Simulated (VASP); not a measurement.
# La (Im-3m) in VASP: single point with PBEsol

Aim: the single point of La with PBEsol.

Program: VASP 6.6.1. These are calculated values, not measurements. Logs are shortened: lines on timing, memory, paths and dates and some standing lists are left out, and cuts for length are marked.

## Step 1: The cell of the first run

It takes space group Im-3m (No. 229, cubic). Conventional cell: a = 4.248 Å, b = 4.248 Å, c = 4.248 Å, α = 90.00°, β = 90.00°, γ = 90.00°. Within 4.8 Å of La (site symmetry m-3m) lie 14 La at 3.68 to 4.25 Å.

This isn't the form of La at room conditions, which is double hcp.

## Step 2: Single point, PBEsol, collinear spin

File INCAR:

```
PREC = Accurate
ENCUT = 520
EDIFF = 1E-6
ISMEAR = 0
SIGMA = 0.05
LREAL = F
LASPH = T
NELM = 150
ALGO = Normal
ISIF = 2
LWAVE = F
LCHARG = F
ISPIN = 2
MAGMOM = -1 1
LORBIT = 11
LMAXMIX = 6
GGA = PS
NBANDS = 22
```

File KPOINTS:

```
regular mesh
0
Gamma
  8 8 8
```

File POSCAR:

```
La
1.0
    0.0000000000      0.0000000000     -4.2476621420
    0.0000000000     -4.2476621420      0.0000000000
   -4.2476621420      0.0000000000      0.0000000000
La
2
Direct
    0.5000000000      0.5000000000      0.5000000000
    0.0000000000      0.0000000000      0.0000000000
```

Potentials or basis: VASP PAW PBE potentials, release 64 (La).

Run with:

```bash
$ cat potpaw_PBE.64/La/POTCAR > POTCAR
$ mpirun -np 1 vasp_std > vasp.out
```

OUTCAR:

```text
PREC = Accurate
   ENCUT = 520
   EDIFF = 1E-6
   ISMEAR = 0
   LREAL = F
   LASPH = T
   NELM = 150
   ISIF = 2
   ISPIN = 2
   LORBIT = 11
   GGA = PS

 ion  position               nearest neighbor table
   1  0.500  0.500  0.500-   2 3.68   2 3.68   2 3.68   2 3.68   2 3.68   2 3.68   2 3.68   2 3.68

   2  0.000  0.000  0.000-   1 3.68   1 3.68   1 3.68   1 3.68   1 3.68   1 3.68   1 3.68   1 3.68

  LATTYP: Found a simple cubic cell.
 ALAT       =     4.2476621420

  Lattice vectors:

 A1 = (   0.0000000000,   0.0000000000,  -4.2476621420)
 A2 = (   0.0000000000,  -4.2476621420,   0.0000000000)
 A3 = (  -4.2476621420,   0.0000000000,   0.0000000000)

Analysis of symmetry for initial positions (statically):
=====================================================================
 Subroutine PRICEL returns following result:

  LATTYP: Found a body centered cubic cell.
 ALAT       =     4.2476621420

  Lattice vectors:

 A1 = (   2.1238310710,  -2.1238310710,  -2.1238310710)
 A2 = (  -2.1238310710,  -2.1238310710,   2.1238310710)
 A3 = (  -2.1238310710,   2.1238310710,  -2.1238310710)

   2 primitive cells build up your supercell.

 Routine SETGRP: Setting up the symmetry group for a
 simple cubic supercell.

 Subroutine GETGRP returns: Found 48 space group operations
 (whereof 48 operations were pure point group operations)
 out of a pool of 48 trial point group operations.

The static configuration has the point symmetry O_h .

Analysis of symmetry for dynamics (positions and initial velocities):
=====================================================================
 Subroutine PRICEL returns following result:

  LATTYP: Found a body centered cubic cell.
 ALAT       =     4.2476621420

  Lattice vectors:

 A1 = (   2.1238310710,  -2.1238310710,  -2.1238310710)
 A2 = (  -2.1238310710,  -2.1238310710,   2.1238310710)
 A3 = (  -2.1238310710,   2.1238310710,  -2.1238310710)

   2 primitive cells build up your supercell.

 Routine SETGRP: Setting up the symmetry group for a
 simple cubic supercell.

 Subroutine GETGRP returns: Found 48 space group operations
 (whereof 48 operations were pure point group operations)
 out of a pool of 48 trial point group operations.

The dynamic configuration has the point symmetry O_h .

Analysis of structural, dynamic, and magnetic symmetry:
=====================================================================
 Subroutine PRICEL returns following result:

  LATTYP: Found a body centered cubic cell.
 ALAT       =     4.2476621420

  Lattice vectors:

 A1 = (   2.1238310710,  -2.1238310710,  -2.1238310710)
 A2 = (  -2.1238310710,  -2.1238310710,   2.1238310710)
 A3 = (  -2.1238310710,   2.1238310710,  -2.1238310710)

   2 primitive cells build up your supercell.

 Routine SETGRP: Setting up the symmetry group for a
 simple cubic supercell.

 Subroutine GETGRP returns: Found 48 space group operations
 (whereof 48 operations were pure point group operations)
 out of a pool of 48 trial point group operations.

The overall configuration has the point symmetry O_h .

 Subroutine INISYM returns: Found 48 space group operations
 (whereof 48 operations are pure point group operations),
 and found     2 'primitive' translations

----------------------------------------------------------------------------------------

                                     Primitive cell

  volume of cell :      38.3195

  direct lattice vectors                    reciprocal lattice vectors
     2.123831071 -2.123831071 -2.123831071     0.000000000 -0.235423620 -0.235423620
    -2.123831071 -2.123831071  2.123831071    -0.235423620 -0.235423620  0.000000000
    -2.123831071  2.123831071 -2.123831071    -0.235423620  0.000000000 -0.235423620

  length of vectors
     3.678583322  3.678583322  3.678583322     0.332939277  0.332939277  0.332939277

  position of ions in fractional coordinates (direct lattice)
     0.000000000  0.000000000  0.000000000

  ion indices of the primitive-cell ions
   primitive index   ion index
                 1           1

----------------------------------------------------------------------------------------

 KPOINTS: regular mesh

Automatic generation of k-mesh.
 Grid dimensions read from file:
 generate k-points for:    8    8    8

 Generating k-lattice:

  Cartesian coordinates                     Fractional coordinates (reciprocal lattice)
     0.000000000  0.000000000 -0.029427953     0.125000000  0.000000000  0.000000000
     0.000000000 -0.029427953  0.000000000     0.000000000  0.125000000  0.000000000
    -0.029427953  0.000000000  0.000000000     0.000000000  0.000000000  0.125000000

  Length of vectors
     0.029427953  0.029427953  0.029427953

  Shift w.r.t. Gamma in fractional coordinates (k-lattice)
     0.000000000  0.000000000  0.000000000

 Subroutine IBZKPT returns following result:
 ===========================================

 Found     35 irreducible k-points:

 Following reciprocal coordinates:
            Coordinates               Weight
  0.000000  0.000000  0.000000      1.000000
  0.125000  0.000000  0.000000      6.000000
  0.250000  0.000000  0.000000      6.000000
  0.375000  0.000000  0.000000      6.000000
  0.500000  0.000000  0.000000      3.000000
  0.125000  0.125000  0.000000     12.000000
[... 16 lines left out ...]
  0.375000  0.375000  0.125000     24.000000
  0.500000  0.375000  0.125000     24.000000
 [... further k-points ...]
   k-points           NKPTS =     35   k-points in BZ     NKDIM =     35   number of bands    NBANDS=     22
   number of dos      NEDOS =    301   number of ions     NIONS =      2
   total plane-waves  NPLWV =  32768
   dimension x,y,z NGX =    32 NGY =   32 NGZ =   32
   dimension x,y,z NGXF=    64 NGYF=   64 NGZF=   64
   ions per type =               2
   NGX,Y,Z   is equivalent  to a cutoff of  12.52, 12.52, 12.52 a.u.
   NGXF,Y,Z  is equivalent  to a cutoff of  25.05, 25.05, 25.05 a.u.
 SYSTEM =  unknown system
   PREC   = accura    normal or accurate (medium, high low for compatibility)
   ISTART =      0    job   : 0-new  1-cont  2-samecut
   ICHARG =      2    charge: 1-file 2-atom 10-const
   ISPIN  =      2    spin polarized calculation?
   LNONCOLLINEAR =      F non collinear calculations
   LSORBIT =      F    spin-orbit coupling
   LASPH  =      T    aspherical Exc in radial PAW
   ENCUT  =  520.0 eV  38.22 Ry    6.18 a.u.   7.90  7.90  7.90*2*pi/ulx,y,z
   NELM   =    150;   NELMIN=  2; NELMDL= -5     # of ELM steps
   EDIFF  = 0.1E-05   stopping-criterion for ELM
   LREAL  =      F    real-space projection
   EDIFFG = 0.1E-04   stopping-criterion for IOM
   NSW    =      0    number of steps for IOM
   IBRION =     -1    ionic relax: 0-MD 1-quasi-New 2-CG
   NFREE  =      0    steps in history (QN), initial steepest desc. (CG)
   ISIF   =      2    stress and relaxation
   ISYM   =      2    0-nonsym 1-usesym 2-fastsym
   POTIM  = 0.5000    time-step for ionic-motion
   TEBEG  =    0.0;   TEEND  =   0.0 temperature during run
   PSTRESS=    0.0 pullay stress
   NELECT =      22.0000    total number of electrons
   NUPDOWN=      -1.0000    fix difference up-down
   EMIN   =  10.00;   EMAX   =-10.00  energy-range for DOS
   EFERMI =   0.00;   METHOD = LEGACY
   ISMEAR =     0;   SIGMA  =   0.05  broadening in eV -4-tet -1-fermi 0-gaus
   EFERMI_NEDOS =   21; number of points for ismear=-14 and -15
   IALGO  =     38    algorithm
   IMIX   =      4    mixing-type and parameters
     AMIX     =   0.40;   BMIX     =  1.00
     AMIX_MAG =   1.60;   BMIX_MAG =  1.00
  volume/ion in A,a.u.               =      38.32       258.59
  Fermi-wavevector in a.u.,A,eV,Ry     =   1.079939  2.040788 15.868033  1.166268
  Thomas-Fermi vector in A             =   2.215917
   LORBIT       =     11    0 simple, 1 ext, 2 COOP (PROOUT), +10 PAW based schemes
   GGA     = PS    functional components
   LHFCALC =     F    Hartree Fock is set to
   AEXX    =    0.0000 exact exchange contribution
   IVDW    =     0    specifies the selected vdW correction
   LEPSILON=     F    determine dielectric tensor
   LRPA    =     F    only Hartree local field effects (RPA)
 spin polarized calculation
 Gauss-broadening in eV      SIGMA  =   0.05
  energy-cutoff  :      520.00
  volume of cell :       76.64
 maximum number of plane-waves:      2103
 NGX is ok and might be reduce to    32
   NGX = 15   NGY = 15   NGZ = 15

 number of electron      21.9999993 magnetization       0.0000000

 number of electron      21.9999993 magnetization      -0.0000000

 Free energy of the ion-electron system (eV)
  ---------------------------------------------------
  ext. energy  EPLUGINS =         0.00000000
  ---------------------------------------------------
  free energy    TOTEN  =       -10.35245943 eV

  energy without entropy =      -10.34073216  energy(sigma->0) =      -10.34659580

 E-fermi :   7.4192     XC(G=0):  -9.5567

 val. band max:        7.4189203005   @ k =   0.3750   0.3750   0.3750
 cond. band min:       7.4220462307   @ k =   0.3750   0.2500   0.2500
 fundamental gap:      0.0031259302
 Fermi energy:         7.4191522550

 spin component 1

 k-point     1 :       0.0000    0.0000    0.0000
  band No.  band energies     occupation
      1     -25.4795      1.00000
      2     -25.1636      1.00000
      3      -9.3225      1.00000
      4      -9.3225      1.00000
      5      -9.3225      1.00000
      6      -8.4589      1.00000
[... 589 lines left out ...]
     21       9.4988      0.00000
     22       9.5765      0.00000

 [... further k-points ...]

 spin component 2

 k-point     1 :       0.0000    0.0000    0.0000
  band No.  band energies     occupation
      1     -25.4795      1.00000
      2     -25.1636      1.00000
      3      -9.3225      1.00000
      4      -9.3225      1.00000
      5      -9.3225      1.00000
      6      -8.4589      1.00000
[... 589 lines left out ...]
     21       9.4971      0.00000
     22       9.5433      0.00000

 [... further k-points ...]

------------------------ aborting loop because EDIFF is reached ----------------------------------------

  FORCE on cell =-STRESS in cart. coord.  units (eV):
  Direction    XX          YY          ZZ          XY          YZ          ZX
  --------------------------------------------------------------------------------------
  -------------------------------------------------------------------------------------
  Total       -1.1901680     -1.1901680     -1.1901680      0.0000000      0.0000000     -0.0000000
  in kB      -24.8810650    -24.8810650    -24.8810650      0.0000000      0.0000000     -0.0000000
  external PRESSURE =     -24.8810650 kB  Pullay stress =       0.0000000 kB

 VOLUME and BASIS-vectors are now :
 -----------------------------------------------------------------------------
  energy-cutoff  :      520.00
  volume of cell :       76.64
      direct lattice vectors                 reciprocal lattice vectors
     0.000000000  0.000000000 -4.247662142     0.000000000  0.000000000 -0.235423620
     0.000000000 -4.247662142  0.000000000     0.000000000 -0.235423620  0.000000000
    -4.247662142  0.000000000  0.000000000    -0.235423620  0.000000000  0.000000000

 POSITION                                       TOTAL-FORCE (eV/Angst)
 -----------------------------------------------------------------------------------
     -2.12383     -2.12383     -2.12383        -0.000000     -0.000000     -0.000000
      0.00000      0.00000      0.00000         0.000000      0.000000      0.000000
 -----------------------------------------------------------------------------------
    total drift:                                0.000000     -0.000000     -0.000000

  FREE ENERGIE OF THE ION-ELECTRON SYSTEM (eV)
  ---------------------------------------------------
  free  energy   TOTEN  =       -10.3524594319 eV

  energy  without entropy=      -10.3407321588  energy(sigma->0) =      -10.34659580

 total charge

# of ion       s       p       d       f       tot
--------------------------------------------------
    1        2.093   5.542   0.868   0.072   8.575
    2        2.093   5.542   0.868   0.072   8.575
--------------------------------------------------
tot          4.186  11.084   1.736   0.145  17.151

 magnetization (x)

# of ion       s       p       d       f       tot
--------------------------------------------------
    1       -0.000   0.000   0.000  -0.000  -0.000
    2        0.000  -0.000  -0.000   0.000   0.000
--------------------------------------------------
tot          0.000   0.000   0.000   0.000   0.000
```

It took 94 s on 1 thread of Intel Xeon Platinum 8488C (Sapphire Rapids), shared host; peak memory 0.26 GiB.

What came out:

* Free energy: -10.3525 eV
* Pressure: -2.5 GPa
* Band gap on the k mesh: zero (filled and empty bands overlap)
* Net moment: 0.00 μB per cell
* Valence electrons inside the program's atomic spheres: La 8.57

Levels at points of the mesh, in eV from the Fermi level:
Spin up:
```csv
k point,band 8,band 9,band 10,band 11,band 12,band 13,band 14,band 15
"(0.00, 0.00, 0.00)",-15.88,-3.25,-1.78,-1.78,1.46,1.46,1.46,1.50
"(0.50, 0.00, 0.00)",-16.31,-0.72,-0.72,-0.26,-0.25,1.17,1.17,1.17
"(0.50, 0.50, 0.00)",-15.90,-1.77,-1.77,-0.17,-0.17,1.51,1.51,1.57
"(0.50, 0.50, 0.50)",-16.54,0.40,0.40,0.40,0.40,0.40,0.40,1.75
```
Spin down:
```csv
k point,band 7,band 8,band 9,band 10,band 11,band 12,band 13,band 14,band 15,band 16
"(0.00, 0.00, 0.00)",-15.88,-15.88,-3.25,-1.78,-1.78,1.46,1.46,1.46,1.50,1.50
"(0.50, 0.00, 0.00)",-16.31,-16.31,-0.72,-0.72,-0.26,-0.25,1.17,1.17,1.17,1.17
"(0.50, 0.50, 0.00)",-15.90,-15.90,-1.77,-1.77,-0.17,-0.17,1.51,1.51,1.57,1.57
"(0.50, 0.50, 0.50)",-16.54,-16.54,0.40,0.40,0.40,0.40,0.40,0.40,1.75,1.75
```

Caveat: the PAW data sets were made with another functional, which shifts forces and pressure a little; spin-orbit coupling is left out, which moves the levels of the heavy elements.
